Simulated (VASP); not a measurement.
# BaF2 (Frankdicksonite) with SCAN: from relaxation to properties, part 4 of 6

What structure does BaF2 (Frankdicksonite) take at this level, and what are its properties? The start is a cell from a database of measured crystal structures.

VASP 6.6.1; SCAN; plane waves and PAW (Ba_sv, F).

So far, gap on the k-mesh (eV): step 2 (full relaxation (SCAN)) 7.20; step 5 (density of states (SCAN)) 7.21. The relaxed cell has a = 6.212 Å (conventional setting).

### 6. Zone-centre phonons (SCAN)

Zone-centre modes test whether the atoms sit at a minimum within this cell. IBRION = 6 takes the force constants from differences of forces between displaced cells, so the forces must be tight.

The input, INCAR:

```
SYSTEM = BaF2
PREC = Accurate
ENCUT = 520
EDIFF = 1E-08
NELM = 100
ISMEAR = 0
SIGMA = 0.05
LREAL = .FALSE.
ALGO = Normal
METAGGA = SCAN
LASPH = .TRUE.
NBANDS = 18
LORBIT = 11
LWAVE = .FALSE.
LCHARG = .FALSE.
KPAR = 2
IBRION = 6
NFREE = 2
POTIM = 0.015
ISIF = 2
NSW = 1
```

The input, POSCAR:

```
BaF2
1.0
    0.0000000000      3.1057688478      3.1057688478
    3.1057688478      0.0000000000      3.1057688478
    3.1057688478      3.1057688478      0.0000000000
Ba F
1 2
Direct
    0.0000000000      0.0000000000      0.0000000000
    0.2500000000      0.2500000000      0.2500000000
    0.7500000000      0.7500000000      0.7500000000
```

The input, KPOINTS:

```
Automatic mesh
0
Gamma
8 8 8
0 0 0
```

PAW data sets: Ba_sv and F (PBE family, release 64).

Run with:

```bash
mpirun -np 2 vasp_std
```

The log of the run:

```text
[... set-up lines as in an earlier step ...]
 entering main loop
       N       E                     dE             d eps       ncg     rms          rms(c)
[... 1 cycle as in an earlier step ...]
DAV:   2    -0.610076433296E+02   -0.16776E+03   -0.16404E+03  1302   0.282E+02
DAV:   3    -0.680485934079E+02   -0.70410E+01   -0.70222E+01  1306   0.604E+01
[... 1 cycle as in an earlier step ...]
DAV:   5    -0.681425647918E+02   -0.25176E-02   -0.25173E-02  1314   0.803E-01    0.814E+00
[... 2 cycles as in an earlier step ...]
DAV:   8    -0.592082673859E+02   -0.27334E+00   -0.20852E+00  1086   0.113E+01    0.379E+00
[... 2 cycles as in an earlier step ...]
DAV:  11    -0.589425341804E+02    0.79857E-02   -0.62736E-02  1088   0.185E+00    0.178E-01
[... 1 cycle as in an earlier step ...]
DAV:  13    -0.589421240213E+02   -0.43076E-04   -0.41609E-04  1186   0.155E-01    0.630E-02
[... 1 cycle as in an earlier step ...]
DAV:  15    -0.589420671464E+02    0.49854E-05   -0.30150E-05  1094   0.429E-02    0.240E-03
DAV:  16    -0.589420674652E+02   -0.31875E-06   -0.66767E-07  1406   0.547E-03    0.230E-03
DAV:  17    -0.589420676374E+02   -0.17221E-06   -0.17451E-07  1172   0.336E-03    0.621E-04
DAV:  18    -0.589420676615E+02   -0.24117E-07   -0.14816E-08   966   0.958E-04    0.262E-04
DAV:  19    -0.589420676165E+02    0.44990E-07   -0.88237E-09   544   0.703E-04    0.618E-05
DAV:  20    -0.589420676186E+02   -0.21246E-08   -0.10756E-09   540   0.216E-04
   1 F= -.58942068E+02 E0= -.58942068E+02  d E =-.227236E-17
 Found     2 degrees of freedom:
 Finite differences POTIM= 0.01500 DOF=   2
 bond charge predicted
       N       E                     dE             d eps       ncg     rms          rms(c)
DAV:   1    -0.589351036407E+02    0.69640E-02   -0.18643E-01  2134   0.274E+00    0.156E-01
DAV:   2    -0.589415411204E+02   -0.64375E-02   -0.13852E-02  2546   0.799E-01    0.579E-02
DAV:   3    -0.589416589321E+02   -0.11781E-03   -0.27501E-04  2472   0.121E-01    0.295E-02
DAV:   4    -0.589416690876E+02   -0.10156E-04   -0.82094E-06  2462   0.250E-02    0.112E-02
DAV:   5    -0.589416718625E+02   -0.27749E-05   -0.35378E-06  2440   0.159E-02    0.156E-03
DAV:   6    -0.589416719484E+02   -0.85905E-07   -0.12560E-07  2796   0.364E-03    0.254E-04
DAV:   7    -0.589416719597E+02   -0.11287E-07   -0.23253E-08  2148   0.103E-03    0.244E-04
DAV:   8    -0.589416719514E+02    0.83724E-08   -0.18849E-09  1158   0.340E-04
   2 F= -.58941672E+02 E0= -.58941672E+02  d E =-.189983E-12
[...]
3 F= -.58941672E+02 E0= -.58941672E+02  d E =-.128812E-11
[...]
4 F= -.58941724E+02 E0= -.58941724E+02  d E =-.261589E-11
 Finite differences progress:
  Degree of freedom:   2/  2
  Displacement:        1/  2
  Total:               3/  4
 bond charge predicted
       N       E                     dE             d eps       ncg     rms          rms(c)
DAV:   1    -0.589247707590E+02    0.16953E-01   -0.47298E+00  3420   0.167E+01    0.210E-01
DAV:   2    -0.589418518157E+02   -0.17081E-01   -0.76632E-02  3420   0.248E+00    0.108E-01
DAV:   3    -0.589417469140E+02    0.10490E-03   -0.80329E-04  4806   0.240E-01    0.557E-02
DAV:   4    -0.589417109553E+02    0.35959E-04   -0.41228E-04  4134   0.199E-01    0.131E-02
DAV:   5    -0.589417226427E+02   -0.11687E-04   -0.70145E-05  3774   0.653E-02    0.991E-03
DAV:   6    -0.589417227289E+02   -0.86193E-07   -0.16228E-06  4638   0.172E-02    0.514E-03
DAV:   7    -0.589417226279E+02    0.10104E-06   -0.84611E-07  3620   0.112E-02    0.970E-04
DAV:   8    -0.589417226843E+02   -0.56496E-07   -0.33024E-07  3670   0.588E-03    0.618E-04
DAV:   9    -0.589417226872E+02   -0.28977E-08   -0.23970E-08  3604   0.207E-03
   5 F= -.58941723E+02 E0= -.58941723E+02  d E =-.269620E-11
 Finite differences progress:
  Degree of freedom:   2/  2
  Displacement:        2/  2
  Total:               4/  4
```

Wall time 20 min (2 MPI ranks of AMD EPYC 7R43, shared host); peak memory 0.57 GiB.

Parts of OUTCAR (step 6):

```text
   NELECT =      24.0000    total number of electrons

 E-fermi :  -2.4199

 k-point     1 :       0.0000    0.0000    0.0000
  band No.  band energies     occupation
    ...
      8      -4.1007      2.00000
      9      -4.0944      2.00000
     10      -2.7289      2.00000
     11      -2.7205      2.00000
     12      -2.7122      2.00000
     13       4.5617      0.00000
     14       7.2278      0.00000
     15       7.2278      0.00000
     16       9.5850      0.00000
     17       9.6083      0.00000
    ...

  Total       -0.0051443     -0.0048226     -0.0048226      0.0000000      0.0474542      0.0000000
  in kB       -0.1375632     -0.1289586     -0.1289586      0.0000000      1.2689600      0.0000000
  external PRESSURE =      -0.1318268 kB  Pullay stress =       0.0000000 kB

 POSITION                                       TOTAL-FORCE (eV/Angst)
 -----------------------------------------------------------------------------------
      0.00000      0.00000      0.00000        -0.029774      0.000000      0.000000
      1.53788      1.55288      1.55288         0.047159     -0.000000     -0.000000
      4.65865      4.65865      4.65865        -0.017385     -0.000000     -0.000000
 -----------------------------------------------------------------------------------
    total drift:                               -0.002506     -0.000000     -0.000000

  FREE ENERGIE OF THE ION-ELECTRON SYSTEM (eV)
  ---------------------------------------------------
  free  energy   TOTEN  =       -58.9417226872 eV

  energy  without entropy=      -58.9417226872  energy(sigma->0) =      -58.94172269

 Eigenvectors and eigenvalues of the dynamical matrix
 ----------------------------------------------------

   1 f  =    7.425061 THz    46.653031 2PiTHz  247.673360 cm-1    30.707569 meV
             X         Y         Z           dx          dy          dz
      0.000000  0.000000  0.000000    -0.000000    0.000000    0.000000
      1.552884  1.552884  1.552884    -0.146058   -0.160611    0.672957
      4.658653  4.658653  4.658653     0.146058    0.160611   -0.672957

   2 f  =    7.425061 THz    46.653031 2PiTHz  247.673360 cm-1    30.707569 meV
             X         Y         Z           dx          dy          dz
      0.000000  0.000000  0.000000    -0.000000   -0.000000   -0.000000
      1.552884  1.552884  1.552884    -0.685422   -0.060004   -0.163084
      4.658653  4.658653  4.658653     0.685422    0.060004    0.163084

   3 f  =    7.425061 THz    46.653031 2PiTHz  247.673360 cm-1    30.707569 meV
             X         Y         Z           dx          dy          dz
      0.000000  0.000000  0.000000    -0.000000    0.000000   -0.000000
      1.552884  1.552884  1.552884    -0.094148    0.686006    0.143291
      4.658653  4.658653  4.658653     0.094148   -0.686006   -0.143291

   4 f  =    5.670355 THz    35.627889 2PiTHz  189.142673 cm-1    23.450692 meV
             X         Y         Z           dx          dy          dz
      0.000000  0.000000  0.000000    -0.091704   -0.443187    0.029508
      1.552884  1.552884  1.552884     0.127425    0.615820   -0.041002
      4.658653  4.658653  4.658653     0.127425    0.615820   -0.041002

   5 f  =    5.670355 THz    35.627889 2PiTHz  189.142673 cm-1    23.450692 meV
             X         Y         Z           dx          dy          dz
      0.000000  0.000000  0.000000     0.236646   -0.074248   -0.379712
      1.552884  1.552884  1.552884    -0.328825    0.103170    0.527619
      4.658653  4.658653  4.658653    -0.328825    0.103170    0.527619

   6 f  =    5.670355 THz    35.627889 2PiTHz  189.142673 cm-1    23.450692 meV
             X         Y         Z           dx          dy          dz
      0.000000  0.000000  0.000000     0.375878   -0.061380    0.246259
      1.552884  1.552884  1.552884    -0.522292    0.085289   -0.342183
      4.658653  4.658653  4.658653    -0.522292    0.085289   -0.342183

   7 f/i=    0.076590 THz     0.481228 2PiTHz    2.554764 cm-1     0.316750 meV
             X         Y         Z           dx          dy          dz
      0.000000  0.000000  0.000000     0.057720   -0.343235   -0.820465
      1.552884  1.552884  1.552884     0.020770   -0.123508   -0.295232
      4.658653  4.658653  4.658653     0.020770   -0.123508   -0.295232

   8 f/i=    0.076590 THz     0.481228 2PiTHz    2.554764 cm-1     0.316750 meV
             X         Y         Z           dx          dy          dz
      0.000000  0.000000  0.000000    -0.100093    0.814460   -0.347765
      1.552884  1.552884  1.552884    -0.036017    0.293071   -0.125138
      4.658653  4.658653  4.658653    -0.036017    0.293071   -0.125138

   9 f/i=    0.076590 THz     0.481228 2PiTHz    2.554764 cm-1     0.316750 meV
             X         Y         Z           dx          dy          dz
      0.000000  0.000000  0.000000     0.883716    0.114667    0.014199
      1.552884  1.552884  1.552884     0.317992    0.041261    0.005109
      4.658653  4.658653  4.658653     0.317992    0.041261    0.005109

 ELASTIC MODULI CONTR FROM IONIC RELAXATION (kBar)
 Direction    XX          YY          ZZ          XY          YZ          ZX
 --------------------------------------------------------------------------------
 XX          -0.0000     -0.0000     -0.0000     -0.0000     -0.0000     -0.0000
 YY          -0.0000     -0.0000     -0.0000     -0.0000     -0.0000     -0.0000
 ZZ          -0.0000     -0.0000     -0.0000     -0.0000     -0.0000     -0.0000
 XY          -0.0000     -0.0000     -0.0000   -124.3665      0.0000     -0.0000
 YZ          -0.0000     -0.0000     -0.0000      0.0000   -124.3665      0.0000
 ZX          -0.0000     -0.0000     -0.0000     -0.0000      0.0000   -124.3665
 --------------------------------------------------------------------------------

[... 8 parts as in an earlier step ...]

[... 9 further parts left out ...]
```

CONTCAR:

```
BaF2
   1.00000000000000
     0.0000000000000000    3.1057688477999998    3.1057688477999998
     3.1057688477999998    0.0000000000000000    3.1057688477999998
     3.1057688477999998    3.1057688477999998    0.0000000000000000
  Ba              F
     1     2
Direct
     0.0000000000000000    0.0000000000000000    0.0000000000000000
     0.2524148609788885    0.2475851390211114    0.2475851390211114
     0.7500000000000000    0.7500000000000000    0.7500000000000000
```

The last energy, forces, stress and levels in OUTCAR belong to the last displaced cell, not to the cell of POSCAR.

This step gave:

| Item | Value |
| --- | --- |
| bands | 18 |
| irreducible k-points | 29 |
| pressure of the cell | -0.01501 GPa |
| largest force of the cell | 0 eV/Å |

Transverse limit, no LO-TO splitting. Modes at Γ, with each element's share of the kinetic energy:

| mode | frequency (cm⁻¹) | symmetry | Ba % | F % |
| --- | --- | --- | --- | --- |
| 1 | -2.6 | acoustic | 79 | 21 |
| 2 | -2.6 | acoustic | 79 | 21 |
| 3 | -2.6 | acoustic | 79 | 21 |
| 4 | 189.1 | T1u | 21 | 79 |
| 5 | 189.1 | T1u | 21 | 79 |
| 6 | 189.1 | T1u | 21 | 79 |
| 7 | 247.7 | T2g | 0 | 100 |
| 8 | 247.7 | T2g | 0 | 100 |
| 9 | 247.7 | T2g | 0 | 100 |

Displacements in mode 5 (189.1 cm⁻¹), the largest set to 1:
```
Ba1  0.17 -0.05 -0.27
F2  -0.62  0.20  1.00
F3  -0.62  0.20  1.00
```

Displacements in mode 9 (247.7 cm⁻¹), the largest set to 1:
```
Ba1  0.00  0.00  0.00
F2  -0.22 -0.24  1.00
F3   0.22  0.24 -1.00
```

The three acoustic modes lie within 2.6 cm⁻¹ of zero, and all others are real. By the characters of their eigenvectors the optical modes sort into (cm⁻¹) Raman active: T2g 248; infrared active: T1u 189. With a centre of inversion no mode is active in both.

(Continued in part 5 of 6.)

[Lines on the potential files, build, host, timing and source positions are cut from VASP's logs without a mark.]

[Logs are printed without paths, hosts, clocks, repeated set-up lines and the standing remarks that a program may print on its own settings, such as how far it seeks lower states.]

[Hosts, paths, dates, database ids (printed as entryN), source tags and the programs' standing remarks are cut or masked in the printed files.]

[A measured line is paired with the nearest computed mode of its activity, which favours agreement.]

[In band tables of VASP the shares of atoms and orbitals are scaled to a sum of 1 inside the atoms' spheres.]
